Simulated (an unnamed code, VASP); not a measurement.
# Cross-check of SiC (Moissanite 3C) between VASP and the unnamed code

Wanted: the spread between two codes on one cell, functional and k mesh. The cell is taken from a series of runs on this material, whose earlier steps may have relaxed, scaled, displaced or heated it; both programs get it as it stands.

Program: the unnamed code. Level of theory: plane waves, with VASP 6.6.1 beside it; LDA and RPBE. Results are calculated unless marked as measured.

## 1. The starting structure

Symmetry: F-43m, No. 216, cubic system. The conventional cell has a = 4.329 Å, b = 4.329 Å, c = 4.329 Å, α = 90.00°, β = 90.00°, γ = 90.00°. Nearest to Si lie 4 C at 1.87 Å. C has 4 Si at 1.87 Å nearest. Farther neighbours are not listed.

## 2. The unnamed code: single point, LDA, pair 1

The unnamed code runs on its default PAW (the set named soft_2) files.

A single point takes one fixed geometry, so differences don't come from the geometry; what else differs is listed under the comparison.

input.yaml

```yaml
crystal:
  lattice:
    - [0.0, 2.1644841104, 2.1644841104]
    - [2.1644841104, 0.0, 2.1644841104]
    - [2.1644841104, 2.1644841104, 0.0]
  atoms:
    - { symbol: Si, position: [0.0, 0.0, 0.0] }
    - { symbol: C, position: [0.75, 0.75, 0.75] }
kpoints:
  mp_grid: { grid: [10, 10, 10] }
hamiltonian:
  xc: lda
scf:
  occupations: { method: gaussian, width: 0.01 }
  n_extra_bands: 8
output:
  eigenvalues: true
  eigenstates:
    kpoints:
      - [0.0, -0.5, -0.5]
      - [0.0, -0.497244093, -0.497244093]
      - [0.002755907, -0.5, -0.497244093]
      - [0.002755907, -0.497244093, -0.5]
      - [0.00194872, -0.49805128, -0.496102559]
      - [-0.00194872, -0.49805128, -0.5]
      - [0.00194872, -0.496102559, -0.49805128]
      - [-0.00194872, -0.5, -0.49805128]
      - [0.003897441, -0.49805128, -0.49805128]
      - [0.0, -0.50194872, -0.49805128]
      - [0.003182247, -0.496817753, -0.496817753]
      - [0.0, -0.5, -0.496817753]
      - [0.0, -0.496817753, -0.5]
      - [0.003182247, -0.5, -0.5]
      - [0.0, -0.502755907, -0.502755907]
      - [-0.002755907, -0.5, -0.502755907]
      - [-0.002755907, -0.502755907, -0.5]
      - [-0.00194872, -0.50194872, -0.503897441]
      - [0.00194872, -0.50194872, -0.5]
      - [-0.00194872, -0.503897441, -0.50194872]
      - [0.00194872, -0.5, -0.50194872]
      - [-0.003897441, -0.50194872, -0.50194872]
      - [0.0, -0.49805128, -0.50194872]
      - [-0.003182247, -0.503182247, -0.503182247]
      - [0.0, -0.5, -0.503182247]
      - [0.0, -0.503182247, -0.5]
      - [-0.003182247, -0.5, -0.5]
      - [0.0, -0.48966535, -0.48966535]
      - [0.01033465, -0.5, -0.48966535]
      - [0.01033465, -0.48966535, -0.5]
      - [0.007307701, -0.492692299, -0.485384597]
      - [-0.007307701, -0.492692299, -0.5]
      - [0.007307701, -0.485384597, -0.492692299]
      - [-0.007307701, -0.5, -0.492692299]
      - [0.014615403, -0.492692299, -0.492692299]
      - [0.0, -0.507307701, -0.492692299]
      - [0.011933426, -0.488066574, -0.488066574]
      - [0.0, -0.5, -0.488066574]
      - [0.0, -0.488066574, -0.5]
      - [0.011933426, -0.5, -0.5]
      - [0.0, -0.51033465, -0.51033465]
      - [-0.01033465, -0.5, -0.51033465]
      - [-0.01033465, -0.51033465, -0.5]
      - [-0.007307701, -0.507307701, -0.514615403]
      - [0.007307701, -0.507307701, -0.5]
      - [-0.007307701, -0.514615403, -0.507307701]
      - [0.007307701, -0.5, -0.507307701]
      - [-0.014615403, -0.507307701, -0.507307701]
      - [0.0, -0.492692299, -0.507307701]
      - [-0.011933426, -0.511933426, -0.511933426]
      - [0.0, -0.5, -0.511933426]
      - [0.0, -0.511933426, -0.5]
      - [-0.011933426, -0.5, -0.5]
      - [0.0, 0.0, 0.0]
      - [0.0, 0.002755907, 0.002755907]
      - [0.002755907, 0.0, 0.002755907]
      - [0.002755907, 0.002755907, 0.0]
      - [0.00194872, 0.00194872, 0.003897441]
      - [-0.00194872, 0.00194872, 0.0]
      - [0.00194872, 0.003897441, 0.00194872]
      - [-0.00194872, 0.0, 0.00194872]
      - [0.003897441, 0.00194872, 0.00194872]
      - [0.0, -0.00194872, 0.00194872]
      - [0.003182247, 0.003182247, 0.003182247]
      - [0.0, 0.0, 0.003182247]
      - [0.0, 0.003182247, 0.0]
      - [0.003182247, 0.0, 0.0]
      - [0.0, -0.002755907, -0.002755907]
      - [-0.002755907, 0.0, -0.002755907]
      - [-0.002755907, -0.002755907, 0.0]
      - [-0.00194872, -0.00194872, -0.003897441]
      - [0.00194872, -0.00194872, 0.0]
      - [-0.00194872, -0.003897441, -0.00194872]
      - [0.00194872, 0.0, -0.00194872]
      - [-0.003897441, -0.00194872, -0.00194872]
      - [0.0, 0.00194872, -0.00194872]
      - [-0.003182247, -0.003182247, -0.003182247]
      - [0.0, 0.0, -0.003182247]
      - [0.0, -0.003182247, 0.0]
      - [-0.003182247, 0.0, 0.0]
      - [0.0, 0.01033465, 0.01033465]
      - [0.01033465, 0.0, 0.01033465]
      - [0.01033465, 0.01033465, 0.0]
      - [0.007307701, 0.007307701, 0.014615403]
      - [-0.007307701, 0.007307701, 0.0]
      - [0.007307701, 0.014615403, 0.007307701]
      - [-0.007307701, 0.0, 0.007307701]
      - [0.014615403, 0.007307701, 0.007307701]
      - [0.0, -0.007307701, 0.007307701]
      - [0.011933426, 0.011933426, 0.011933426]
      - [0.0, 0.0, 0.011933426]
      - [0.0, 0.011933426, 0.0]
      - [0.011933426, 0.0, 0.0]
      - [0.0, -0.01033465, -0.01033465]
      - [-0.01033465, 0.0, -0.01033465]
      - [-0.01033465, -0.01033465, 0.0]
      - [-0.007307701, -0.007307701, -0.014615403]
      - [0.007307701, -0.007307701, 0.0]
      - [-0.007307701, -0.014615403, -0.007307701]
      - [0.007307701, 0.0, -0.007307701]
      - [-0.014615403, -0.007307701, -0.007307701]
      - [0.0, 0.007307701, -0.007307701]
      - [-0.011933426, -0.011933426, -0.011933426]
      - [0.0, 0.0, -0.011933426]
      - [0.0, -0.011933426, 0.0]
      - [-0.011933426, 0.0, 0.0]
checkpoint:
  read: start.run
  write: ck
  compress: false
  write_wavefunctions: false
  write_every: 100000
```

Launch:

```console
dft run input.yaml --threads 2 --pin off --max-ram 5120MiB --backend cpu --events-out ev --progress --plain --runs-dir out
```

Numbers of over 12 decimals in the logs are rounded to 6 here.

The log of the run:

```text
scf.n_extra_bands = 8 over 4 filled bands (N_el = 8.0): the run solves 12 bands
Engine: dft, aarch64-unknown-linux-gnu
Pseudopotentials: kind: paw
Pseudopotential: Si, paw, valence charge 4, recommended cutoff 420 eV (normal), Si.paw
Pseudopotential: C, paw, valence charge 4, recommended cutoff 420 eV (normal), C.paw
Functional definition: SPW92
  exchange = slater_x
  correlation = pw_c
Crystal: 2 atoms, lattice volume = 20.281 Å³
Basis set: ecut = 420 eV, 411 PW (Γ)
Bands: 12, of which v1, the nominal top of the filled ones, is band 4 counted from 1 (3 counted from 0)
Symmetry: 24 space group operations
Space group: F-43m (ITA 216), of the structure as read, at distance tolerance 2.7e-5 Å
k-points: 47 of 1000 (time reversal used)
Non-local potential: Si, projectors of the file, l = 0: 2, l = 1: 2, l = 2: 2
Non-local potential: C, projectors of the file, l = 0: 2, l = 1: 2, l = 2: 1
PAW form: soft (Blöchl's): semilocal exchange-correlation on the pseudo side does not see the compensation charge
PAW frozen core: Si, regenerated for the run's functional, and the local potential with it (the file was generated under x = pbe(κ = 0.804, μ = 0.219515), c = pbe(β = 0.066725))
PAW frozen core: C, regenerated for the run's functional, and the local potential with it (the file was generated under x = pbe(κ = 0.804, μ = 0.219515), c = pbe(β = 0.066725))
PAW one-centre angular grid: Si, 110 points (default); XC on 64 Gauss nodes
PAW one-centre angular grid: C, 110 points (default); XC on 64 Gauss nodes
Initial density: read from a saved state, or passed on in memory by an earlier SCF of this step, an earlier step, the calling program or the single point that the run made first
Initial wavefunctions: pseudopotential atomic-orbital guess
Functional: x = slater, c = lda
iter 1 solved again at ethr=1.92e-7 eV; its pass at ethr=3.10e-3 eV (dr2=1.53e-5 eV) is discarded
SCF iter   1: F=—  HF=-852.200550 eV  |F-HF|=—  |Δ(HF+E_count)|=         —  Δρ=2.56e-7  dr2=9.96e-12  ethr=1.92e-7  ⟨swp⟩=3.3  Hψ=5453  notcnv=0
eigensolver tolerance schedule: the retry pair's looser diagonalisation over-reported the residual by 1538552.88 of it (diagonalisation noise at an unbounded share of the residual, at the tolerance the schedule requests for it); recorded, not acted on — ethr = c·dr2/N_el stays at c = 1.0e-1
preconditioner: auto → none  [insulator: Δε(μ)=1.300 eV  Ē_g=18.863 eV  σ=0.010 eV  W_gap=1.00  n_scr=0 (ndim 8)  ℏωp=23.3 eV  f_vac=0.000  D(μ)=0.00/eV (n_scr^D=0)  ε∞_Penn≈2.5]
SCF iter   2: F=-852.200550 eV  HF=-852.200550 eV  |F-HF|=6.14e-12  |Δ(HF+E_count)|=  4.37e-10  Δρ=1.78e-7  dr2=7.35e-12  ethr=1.00e-12  ⟨swp⟩=4.1  Hψ=1827  notcnv=0
SCF 1 converged in 2 iterations: F = -852.200550 eV  dr2 = 7.35e-12
  greatest PAW one-centre occupation: 0.640 electrons in one spin orbital (limit 2), on the C atom at site 1 (counted from 0), in its partial waves of l = 0
NSCF: frozen V_eff on 106 k-points
SCF converged after 2 iterations
Free energy (F): -852.200550 eV
Harris-Foulkes:  -852.200550 eV  (|F-HF|=6.14e-12)
Internal energy: -852.200550 eV  (E = F + TS)
E sigma→0 (E₀):  -852.200550 eV
Fermi energy:    10.147404 eV
--- Per-component energies (eV) ---
  E_band       = 28.654454
  E_kinetic    = 136.797732
  E_local      = -105.056452  (includes V_loc(G=0)·N_el)
  E_nonlocal   = 54.184325
  E_hartree    = 31.579023
  E_xc         = -105.073646
  E_vxc        = -109.834793  (∫ρ·V_xc dr)
  E_paw        = -578.085057  (= ΣΔE_a)
  E_vpaw       = -10.594402  (= ΣTr[D̂ρ^β])
  E_aug_tail   = 0.000016  (compensation charges beyond the density's cutoff)
  E_ewald      = -286.693653
  E_core_change = 0.147163  (= ΣΔE_core)
  E_smearing   = -0.000000  (= −TS)
  E_closure    = -0.000000  (closes the sum)
  Σ components = -852.200550   (vs F -852.200550, Δ=0.00e0)
--- Band table (eV; the first three rows and the last of 47) ---
  k-point 0: bands = [-5.9791, 9.4972, 9.4972, 9.4972, 16.0003, 16.8350, 16.8350, 16.8350, ... 4 higher]
  k-point 1: bands = [-5.7800, 8.4967, 9.3627, 9.3627, 16.1820, 17.0800, 17.0800, 17.1614, ... 4 higher]
  k-point 2: bands = [-5.1906, 6.3676, 9.0531, 9.0531, 15.8286, 17.4354, 17.4354, 18.3757, ... 4 higher]
  k-point 46: bands = [-0.5546, 2.3117, 4.5932, 4.8298, 14.1470, 17.5580, 19.6034, 20.7246, ... 4 higher]
```

It took 1.4 s on 2 threads of Arm Neoverse V2, shared host; peak memory 0.25 GiB.

## 3. VASP: single point, LDA, pair 1

The same cell, functional (in two slightly different forms), mesh and smearing now go to VASP, with its own data sets.

Lines of VASP's logs that name or quote its potential files are left out.

INCAR

```
SYSTEM = SiC
PREC = Accurate
ENCUT = 520
EDIFF = 1E-06
NELM = 120
ISMEAR = 0
SIGMA = 0.01
LREAL = .FALSE.
ALGO = Normal
GGA = PW92
NBANDS = 10
LORBIT = 11
LWAVE = .FALSE.
LCHARG = .FALSE.
ISIF = 2
LASPH = .TRUE.
GGA_COMPAT = .FALSE.
EFERMI = MIDGAP
```

POSCAR

```
SiC
1.0
    0.0000000000      2.1644841104      2.1644841104
    2.1644841104      0.0000000000      2.1644841104
    2.1644841104      2.1644841104      0.0000000000
Si C
1 1
Direct
    0.0000000000      0.0000000000      0.0000000000
    0.7500000000      0.7500000000      0.7500000000
```

KPOINTS

```
Automatic mesh
0
Gamma
10 10 10
0 0 0
```

Potentials, in the order of the species: Si and C (LDA family, release 64).

Launch:

```console
mpirun -np 1 vasp_std
```

The log of the run:

```text
[banner, memory and clock lines left out]
running    1 mpi-ranks, on    1 nodes
 distrk:  each k-point on    1 cores,    1 groups
 distr:  one band on    1 cores,    1 groups

 POSCAR found type information on POSCAR SiC
 POSCAR found :  2 types and       2 ions
|                                                                             |
|               ----> ADVICE to this user running VASP <----                  |
|                                                                             |
|     You enforced a specific xc type in the INCAR file but a different       |
|     [... a line on the potential file left out ...]
|     I HOPE YOU KNOW WHAT YOU ARE DOING!                                     |
|                                                                             |

 LDA part: xc-table for (Slater(with rela. corr.)+PW92), standard interpolation
 POSCAR, INCAR and KPOINTS ok, starting setup
 FFT: planning ... GRIDC
 FFT: planning ... GRID_SOFT
 FFT: planning ... GRID
 WAVECAR not read
 entering main loop
       N       E                     dE             d eps       ncg     rms          rms(c)
DAV:   1     0.196934457651E+01    0.19693E+01   -0.39306E+03   980   0.665E+02
DAV:   2    -0.181724706950E+02   -0.20142E+02   -0.19318E+02  1210   0.117E+02
DAV:   3    -0.187548233134E+02   -0.58235E+00   -0.58136E+00  1114   0.170E+01
DAV:   4    -0.187572268916E+02   -0.24036E-02   -0.24034E-02  1066   0.138E+00
DAV:   5    -0.187572394048E+02   -0.12513E-04   -0.12513E-04  1094   0.912E-02    0.929E+00
DAV:   6    -0.167496320482E+02    0.20076E+01   -0.75822E+00   982   0.133E+01    0.409E+00
DAV:   7    -0.166740026613E+02    0.75629E-01   -0.39448E-01  1096   0.393E+00    0.183E+00
DAV:   8    -0.166534891158E+02    0.20514E-01   -0.27168E-02  1000   0.107E+00    0.178E-01
DAV:   9    -0.166531291200E+02    0.36000E-03   -0.17919E-03  1150   0.247E-01    0.958E-02
DAV:  10    -0.166531430310E+02   -0.13911E-04   -0.11070E-04  1010   0.704E-02    0.318E-02
DAV:  11    -0.166531433427E+02   -0.31171E-06   -0.31597E-06  1054   0.120E-02
   1 F= -.16653143E+02 E0= -.16653143E+02  d E =0.000000E+00
```

OUTCAR, selected parts (step 3):

```text
ion  position               nearest neighbor table
   1  0.000  0.000  0.000-   2 1.87   2 1.87   2 1.87   2 1.87
   2  0.750  0.750  0.750-   1 1.87   1 1.87   1 1.87   1 1.87

  LATTYP: Found a face centered cubic cell.
 ALAT       =     4.3289682208

 Subroutine GETGRP returns: Found 24 space group operations
 (whereof 24 operations were pure point group operations)

The static configuration has the point symmetry T_d .

 Found     47 irreducible k-points:

   k-points           NKPTS =     47   k-points in BZ     NKDIM =     47   number of bands    NBANDS=     10

   dimension x,y,z NGX =    24 NGY =   24 NGZ =   24
   dimension x,y,z NGXF=    48 NGYF=   48 NGZF=   48

   ENCUT  =  520.0 eV  38.22 Ry    6.18 a.u.   5.69  5.69  5.69*2*pi/ulx,y,z

   NELECT =       8.0000    total number of electrons

 k-points in reciprocal lattice and weights: Automatic mesh
   0.00000000  0.00000000  0.00000000       0.001
   0.10000000  0.00000000  0.00000000       0.008
   0.20000000  0.00000000  0.00000000       0.008
   0.30000000  0.00000000  0.00000000       0.008
   0.40000000  0.00000000  0.00000000       0.008
   0.50000000  0.00000000  0.00000000       0.004
   0.10000000  0.10000000  0.00000000       0.006
   0.20000000  0.10000000  0.00000000       0.024
   0.30000000  0.10000000  0.00000000       0.024
[...]
-0.30000000  0.40000000  0.20000000       0.024
  -0.30000000  0.50000000  0.20000000       0.012

 average (electrostatic) potential at core
       1 -81.6660       2 -48.7453

 E-fermi :   8.9373

 k-point     1 :       0.0000    0.0000    0.0000
  band No.  band energies     occupation
      1      -7.1796      2.00000
      2       8.2910      2.00000
      3       8.2910      2.00000
      4       8.2910      2.00000
      5      14.8216      0.00000
      6      15.6250      0.00000
      7      15.6250      0.00000
      8      15.6250      0.00000
      9      22.8711      0.00000
    ...

 k-point     2 :       0.1000    0.0000    0.0000
  band No.  band energies     occupation
      1      -6.9805      2.00000
      2       7.2907      2.00000
      3       8.1561      2.00000
      4       8.1561      2.00000
      5      14.9920      0.00000
      6      15.8699      0.00000
      7      15.8699      0.00000
      8      15.9621      0.00000
      9      21.8935      0.00000
    ...

 k-point     3 :       0.2000    0.0000    0.0000
  band No.  band energies     occupation
      1      -6.3913      2.00000
      2       5.1632      2.00000
      3       7.8470      2.00000
      4       7.8470      2.00000
      5      14.6324      0.00000
      6      16.2256      0.00000
      7      16.2256      0.00000
      8      17.1823      0.00000
      9      21.2156      0.00000
    ...

  Total        0.0177671      0.0177671      0.0177671     -0.0000000      0.0000000      0.0000000
  in kB        1.4035692      1.4035692      1.4035692     -0.0000000      0.0000000      0.0000000
  external PRESSURE =       1.4035692 kB  Pullay stress =       0.0000000 kB

  energy-cutoff  :      520.00
  volume of cell :       20.28
      direct lattice vectors                 reciprocal lattice vectors
     0.000000000  2.164484110  2.164484110    -0.231001927  0.231001927  0.231001927
     2.164484110  0.000000000  2.164484110     0.231001927 -0.231001927  0.231001927
     2.164484110  2.164484110  0.000000000     0.231001927  0.231001927 -0.231001927

 POSITION                                       TOTAL-FORCE (eV/Angst)
 -----------------------------------------------------------------------------------
      0.00000      0.00000      0.00000        -0.000000     -0.000000     -0.000000
      3.24673      3.24673      3.24673         0.000000      0.000000      0.000000
 -----------------------------------------------------------------------------------
    total drift:                               -0.000000     -0.000000     -0.000000

  FREE ENERGIE OF THE ION-ELECTRON SYSTEM (eV)
  ---------------------------------------------------
  free  energy   TOTEN  =       -16.6531433427 eV

  energy  without entropy=      -16.6531433427  energy(sigma->0) =      -16.65314334

 total charge
# of ion       s       p       d       tot
------------------------------------------
    1        0.715   0.998   0.000   1.712
    2        0.830   1.730   0.000   2.560
--------------------------------------------------
tot          1.545   2.728   0.000   4.273

[... 3 further parts left out ...]
```

The run ends at a pressure of 0.14 GPa.

## 4. Side by side

Known differences besides the potentials themselves: the cutoff is 420 eV in the unnamed code and 520 eV in VASP; VASP's log shows a relativistic correction to its local exchange, the unnamed code's none. Total energies have different zeros and are not compared.

Compared:

| quantity | unnamed code | VASP | difference |
| --- | --- | --- | --- |
| gap on the k mesh (eV) | 1.300 | 1.292 | +0.008 |

A gap on the mesh is an upper bound, since the band edges may lie between its points.

## 5. VASP: single point, RPBE

With cell and atoms fixed, the geometry can't cause a difference; cores, projectors, grids and the points listed under the comparison can.

INCAR: that of step 3 with these lines changed.

```diff
@@ -9,3 +9,3 @@
 ALGO = Normal
-GGA = PW92
+GGA = RP
 NBANDS = 10
```

POSCAR is that of step 3.

KPOINTS is that of step 3.

The projector-augmented-wave data sets are Si and C (PBE family, release 64).

Launch:

```console
mpirun -np 1 vasp_std
```

The log of the run:

```text
[banner, memory and clock lines left out]
running    1 mpi-ranks, on    1 nodes
[...]
[... a notice as in an earlier step ...]

 LDA part: xc-table for (Slater+PW92), standard interpolation
 POSCAR, INCAR and KPOINTS ok, starting setup
[...]
entering main loop
       N       E                     dE             d eps       ncg     rms          rms(c)
DAV:   1     0.457873919275E+01    0.45787E+01   -0.39474E+03   980   0.666E+02
DAV:   2    -0.155497607743E+02   -0.20128E+02   -0.19310E+02  1194   0.117E+02
DAV:   3    -0.161252941261E+02   -0.57553E+00   -0.57458E+00  1114   0.169E+01
DAV:   4    -0.161274403818E+02   -0.21463E-02   -0.21461E-02  1062   0.128E+00
[...]
DAV:  10    -0.142922116351E+02   -0.18268E-03   -0.29183E-04  1016   0.123E-01    0.202E-02
DAV:  11    -0.142922154902E+02   -0.38551E-05   -0.51416E-05  1072   0.408E-02    0.525E-03
DAV:  12    -0.142922162901E+02   -0.79989E-06   -0.19545E-06   838   0.104E-02
   1 F= -.14292216E+02 E0= -.14292216E+02  d E =0.000000E+00
```

From OUTCAR (step 5):

```text
  Total        1.3657496      1.3657496      1.3657496     -0.0000000      0.0000000     -0.0000000
  in kB      107.8918066    107.8918066    107.8918066     -0.0000000      0.0000000     -0.0000000
  external PRESSURE =     107.8918066 kB  Pullay stress =       0.0000000 kB

 POSITION                                       TOTAL-FORCE (eV/Angst)
 -----------------------------------------------------------------------------------
      0.00000      0.00000      0.00000         0.000000      0.000000      0.000000
      3.24673      3.24673      3.24673        -0.000000     -0.000000     -0.000000
 -----------------------------------------------------------------------------------
    total drift:                               -0.000000     -0.000000     -0.000000

  FREE ENERGIE OF THE ION-ELECTRON SYSTEM (eV)
  ---------------------------------------------------
  free  energy   TOTEN  =       -14.2922162901 eV

  energy  without entropy=      -14.2922162901  energy(sigma->0) =      -14.29221629

[... 2 parts as in an earlier step ...]

[... 1 further part left out ...]
[key lines of the parts left out:]
E-fermi :   9.0923
```

The run ends at a pressure of 10.79 GPa.

[end of part 1 of 2]

[Lines on the potential files, build, host, timing and source positions are cut from VASP's logs without a mark.]

[Logs are printed without paths, hosts, clocks, repeated set-up lines and the standing remarks that a program may print on its own settings, such as how far it seeks lower states.]

[Hosts, paths, dates, database ids (printed as entryN), source tags and the programs' standing remarks are cut or masked in the printed files.]

[VASP runs that did not converge can be left out without a line of their own.]
